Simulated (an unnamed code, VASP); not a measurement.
# Cross-check of GaN between VASP and the unnamed code

Aim: how closely do two programs agree when they are given the same cell, functional and k mesh? The cell is taken from a series of VASP runs on this material, whose earlier steps may have relaxed, scaled or displaced it; both programs get it as it stands.

Program: the unnamed code. Level of theory: plane waves, with VASP 6.6.1 beside it; zone-centre phonons at LDA. Results are calculated unless marked as measured.

## 1. The starting structure

It takes space group Fm-3m (No. 225, cubic). Conventional cell: a = 4.270 Å, b = 4.270 Å, c = 4.270 Å, α = 90.00°, β = 90.00°, γ = 90.00°. Ga has 6 N at 2.14 Å nearest. Nearest to N lie 6 Ga at 2.14 Å. Farther neighbours and most contacts between anions are not listed.

## 2. The unnamed code: zone-centre phonons, LDA

The unnamed code runs on its default PAW (the set named soft_2) files.

Second derivatives magnify differences that forces hide, and they need a tight electronic threshold.

input.yaml reads:

```yaml
crystal:
  lattice:
    - [0.0, 2.135235, 2.135235]
    - [2.135235, 0.0, 2.135235]
    - [2.135235, 2.135235, 0.0]
  atoms:
    - { symbol: Ga, position: [0.0, 0.0, 0.0] }
    - { symbol: "N", position: [0.5, 0.5, 0.5] }
hamiltonian:
  xc: lda
  pseudopotentials: { kind: paw }
kpoints:
  mp_grid: { grid: [16, 16, 16] }
scf:
  occupations: { method: fixed }
phonons:
  method: dfpt
  qpoints: [[0, 0, 0]]
  dielectric: true
  rigid_motions: translations
```

The run is started by

```sh
> dft run input.yaml --threads 4 --pin off --max-ram 9216MiB --backend cpu --events-out ev --progress --plain --runs-dir out
```

Numbers of over 12 decimals in the logs are rounded to 6 here.

What it wrote:

```text
Engine: dft, aarch64-unknown-linux-gnu
Pseudopotentials: kind: paw
Pseudopotential: Ga, paw, valence charge 13, recommended cutoff 420 eV (normal), Ga.paw
Pseudopotential: N, paw, valence charge 5, recommended cutoff 420 eV (normal), N.paw
Functional definition: SPW92
  exchange = slater_x
  correlation = pw_c
Crystal: 2 atoms, lattice volume = 19.470 Å³
Basis set: ecut = 420 eV, 339 PW (Γ), exchange–correlation on 48×48×48 points (8 copies of the dense FFT grid, shifted against one another)
Bands: 13, of which v1, the nominal top of the filled ones, is band 9 counted from 1 (8 counted from 0)
Symmetry: 48 space group operations
k-points: 349 of 4096 (irreducible under 8 space group operations, time reversal used)
Non-local potential: Ga, projectors of the file, l = 0: 2, l = 1: 2, l = 2: 3, l = 3: 1
Non-local potential: N, projectors of the file, l = 0: 2, l = 1: 2, l = 2: 1
PAW form: soft (Blöchl's): semilocal exchange-correlation on the pseudo side does not see the compensation charge
PAW frozen core: Ga, regenerated for the run's functional, and the local potential with it (the file was generated under x = pbe(κ = 0.804, μ = 0.219515), c = pbe(β = 0.066725))
PAW frozen core: N, regenerated for the run's functional, and the local potential with it (the file was generated under x = pbe(κ = 0.804, μ = 0.219515), c = pbe(β = 0.066725))
PAW one-centre angular grid: Ga, 590 points (default); XC on 64 Gauss nodes
PAW one-centre angular grid: N, 110 points (default); XC on 64 Gauss nodes
Initial density: superposition of atomic densities (neutral atoms: chi_scale 0, normalization atom), corrected by the library's trained network
Initial wavefunctions: pseudopotential atomic-orbital guess
Functional: x = slater, c = lda
SCF iter   1: F=—  HF=-4081.169148 eV  |F-HF|=—  |Δ(HF+E_count)|=         —  Δρ=1.33e-2  dr2=3.31e-2  ethr=1.77e-3  ⟨swp⟩=4.1  Hψ=21052  notcnv=0  defer=444
preconditioner: auto → none  [insulator: Δε(μ)=0.027 eV  Ē_g=18.976 eV  n_scr=8 (ndim 8)  ℏωp=35.7 eV  f_vac=0.000  ε∞_Penn≈4.5]
SCF iter   2: F=—  HF=-4081.160655 eV  |F-HF|=—  |Δ(HF+E_count)|=   8.49e-3  Δρ=6.45e-3  dr2=5.49e-3  ethr=1.84e-4  ⟨swp⟩=2.3  Hψ=8928  notcnv=0  defer=694
SCF iter   3: F=—  HF=-4081.158956 eV  |F-HF|=—  |Δ(HF+E_count)|=   1.70e-3  Δρ=1.62e-3  dr2=2.32e-4  ethr=3.05e-5  ⟨swp⟩=2.0  Hψ=6323  notcnv=0  defer=695
SCF iter   4: F=—  HF=-4081.158872 eV  |F-HF|=—  |Δ(HF+E_count)|=   8.34e-5  Δρ=5.90e-4  dr2=2.20e-5  ethr=1.29e-6  ⟨swp⟩=2.2  Hψ=7413  notcnv=0  defer=535
SCF iter   5: F=—  HF=-4081.158860 eV  |F-HF|=—  |Δ(HF+E_count)|=   1.17e-5  Δρ=2.90e-5  dr2=5.75e-8  ethr=1.22e-7  ⟨swp⟩=2.1  Hψ=7317  notcnv=0  defer=9
SCF iter   6: F=—  HF=-4081.158860 eV  |F-HF|=—  |Δ(HF+E_count)|=   9.36e-7  Δρ=4.69e-6  dr2=2.63e-9  ethr=3.19e-10  ⟨swp⟩=2.3  Hψ=7524  notcnv=0
SCF iter   7: F=-4081.158860 eV  HF=-4081.158860 eV  |F-HF|=1.14e-11  |Δ(HF+E_count)|=  4.86e-10  Δρ=6.77e-7  dr2=2.67e-11  ethr=1.00e-12  ⟨swp⟩=4.5  Hψ=24554  notcnv=0
SCF 1 converged in 7 iterations: F = -4081.158860 eV  dr2 = 2.67e-11
  greatest PAW one-centre occupation: 0.997 electrons in one spin orbital (limit 2), on the Ga atom at site 0 (counted from 0), in its partial waves of l = 2
NSCF: frozen V_eff on 349 k-points
NSCF: frozen V_eff on 349 k-points
[...]
DFPT response loops at Γ: preconditioner auto → none (the input reference at scf.mixing.eps_inf says where Resta's filter doesn't serve); β = 0.50; Broyden in place of MSR1
── the response to a field inside a basis, on 16×16×16 k-points: an SCF that follows is theirs, and a resumed run solves both again ──
Bands: 10, of which v1, the nominal top of the filled ones, is band 9 counted from 1 (8 counted from 0)
k-points: 408 of 4096 (irreducible under 12 space group operations)
Initial density: handed on by an earlier stage of this run
Initial wavefunctions: pseudopotential atomic-orbital guess (no wavefunctions were taken with the density)
Eigensolver: Dense (408 Hₖ)
SCF iter   1: F=—  HF=-4081.163636 eV  |F-HF|=—  |Δ(HF+E_count)|=         —  Δρ=8.28e-4  dr2=2.30e-5  ethr=1.00e-1
preconditioner: auto → none  [insulator: Δε(μ)=0.308 eV  Ē_g=14.932 eV  n_scr=8 (ndim 8)  ℏωp=35.7 eV  f_vac=0.000  ε∞_Penn≈6.7]
SCF iter   2: F=—  HF=-4081.163633 eV  |F-HF|=—  |Δ(HF+E_count)|=   2.60e-6  Δρ=4.34e-4  dr2=1.04e-5  ethr=1.28e-7
SCF iter   3: F=—  HF=-4081.163635 eV  |F-HF|=—  |Δ(HF+E_count)|=   2.12e-6  Δρ=1.90e-4  dr2=5.39e-6  ethr=5.78e-8
SCF iter   4: F=-4081.163633 eV  HF=-4081.163633 eV  |F-HF|=4.97e-9  |Δ(HF+E_count)|=   2.03e-6  Δρ=2.12e-5  dr2=2.88e-8  ethr=3.00e-8
SCF 1 converged in 4 iterations: F = -4081.163633 eV  dr2 = 2.88e-8
DFPT response loops at Γ: mixed as the last ones told, above
SCF converged after 7 iterations
Free energy (F): -4081.158860 eV
Harris-Foulkes:  -4081.158860 eV  (|F-HF|=1.14e-11)
Internal energy: -4081.158860 eV  (E = F + TS)
E sigma→0 (E₀):  -4081.158860 eV
Fermi energy:    12.284779 eV
--- Per-component energies (eV) ---
  E_band       = 31.440145
  E_kinetic    = 246.411066
  E_local      = -1696.206588  (includes V_loc(G=0)·N_el)
  E_nonlocal   = 479.826406
  E_hartree    = 790.921611
  E_xc         = -127.212332
  E_vxc        = -133.554491  (∫ρ·V_xc dr)
  E_paw        = -2038.270484  (= ΣΔE_a)
  E_vpaw       = -446.879107  (= ΣTr[D̂ρ^β])
  E_aug_tail   = -0.000182  (compensation charges beyond the density's cutoff)
  E_ewald      = -1738.436881
  E_core_change = 1.808524  (= ΣΔE_core)
  E_smearing   = -0.000000  (= −TS)
  E_closure    = -0.000000  (closes the sum)
  Σ components = -4081.158860   (vs F -4081.158860, Δ=0.00e0)
--- Band table (eV; the first three rows and the last of 349) ---
  k-point 0: bands = [... 5 lower, -1.7802, 11.7895, 11.7895, 11.7895, 14.2076, 26.6715, 26.6715, 26.6715]
  k-point 1: bands = [... 5 lower, -1.7855, 11.2289, 11.7959, 11.7959, 14.6824, 25.2365, 26.2479, 26.2479]
  k-point 2: bands = [... 5 lower, -1.7938, 10.1108, 11.8197, 11.8197, 15.5368, 23.6501, 25.2815, 25.2815]
  k-point 348: bands = [... 5 lower, 1.1321, 7.0740, 7.0740, 7.6237, 17.0044, 21.7266, 22.3097, 22.3097]
--- Phonons (Γ-DFPT): 2 representative perturbations + reference, on 349 of 4096 k-points (Σ response iterations 8) ---
  k mesh reduced under 8 symmetry operations, with k and −k counted as one. Each operation leaves every solved perturbation unchanged. A smaller set is not considered because the run solves the response to a homogeneous field
  ASR residual: 2.095e-4 → 0.000e0 eV/Å²; symmetrization residual: 4.246e-6 eV/Å²
  ASR residual per site (eV/Å²): 1.52e-4 2.10e-4
  Γ frequencies (cm⁻¹): 0.00 0.00 0.00 153.95 153.95 153.95
  ε∞ (high-frequency dielectric tensor):
        8.727874     0.000000     0.000000
        0.000000     8.727874    -0.000000
        0.000000    -0.000000     8.727874
  ε⁰ (static dielectric tensor: ions relaxed, cell fixed):
      130.638872     0.000000    -0.000000
        0.000000   130.638872    -0.000000
       -0.000000    -0.000000   130.638872
  ε⁰ − ε∞ (ionic part):
      121.910997     0.000000    -0.000000
        0.000000   121.910997    -0.000000
       -0.000000    -0.000000   121.910997
  softest optical mode at Γ: 153.95 cm⁻¹; the repairs (sum rule, projections) moved no ω² at Γ by more than (2.14 cm⁻¹)²
  Born effective charges Z* (e; rows j = field, columns β = displacement):
    site 0:
         3.65172    0.00000   -0.00000
         0.00000    3.65172    0.00000
        -0.00000    0.00000    3.65172
    site 1:
        -3.65172   -0.00000    0.00000
        -0.00000   -3.65172   -0.00000
         0.00000   -0.00000   -3.65172
  Z* charge neutrality: 1.592e-3 e pre-enforcement
  solved inside a basis spanned on kpoints, on 16×16×16 k-points, its susceptibility summed on 20×20×20: ε∞ is read to err by 2.4e-2, Z* by 1.5e-2 e (field_mesh: kpoints solves on kpoints); Z* is corrected for what the basis lacks
  optical modes at Γ without the LO–TO term, one row a degenerate level:
      ω (cm⁻¹)  modes    IR ((D/Å)²/amu)
        153.95      3            79.1296
  optical modes at Γ + LO–TO along q̂ = [1.0000, 0.0000, 0.0000]:
      ω (cm⁻¹)  modes    IR ((D/Å)²/amu)
        153.95      2            52.7530
        595.61      1            26.3765
  optical modes at Γ + LO–TO along q̂ = [0.0000, 1.0000, 0.0000]:
      ω (cm⁻¹)  modes    IR ((D/Å)²/amu)
        153.95      2            52.7530
        595.61      1            26.3765
  optical modes at Γ + LO–TO along q̂ = [0.0000, 0.0000, 1.0000]:
      ω (cm⁻¹)  modes    IR ((D/Å)²/amu)
        153.95      2            52.7530
        595.61      1            26.3765
--- Phonons (arbitrary-q DFPT): 1 explicit q-point ---
  q = [0, 0, 0] (of the zone-centre solve; hermiticity 8.35e-6, symmetrization 5.87e-13): -0.00 0.00 0.00 153.95 153.95 153.95
  sum rule: each row above includes the acoustic sum rule's correction from the zone centre's row sums; it moved no ω² by more than (2.02 cm⁻¹)²
```

The job ended after 76 s (4 threads of Arm Neoverse N1, shared host; peak memory 0.94 GiB).

[end of part 1 of 3]

[Lines on the potential files, build, host, timing and source positions are cut from VASP's logs without a mark.]

[Logs are printed without paths, hosts, clocks, repeated set-up lines and the standing remarks that a program may print on its own settings, such as how far it seeks lower states.]

[Hosts, paths, dates, database ids (printed as entryN), source tags and the programs' standing remarks are cut or masked in the printed files.]
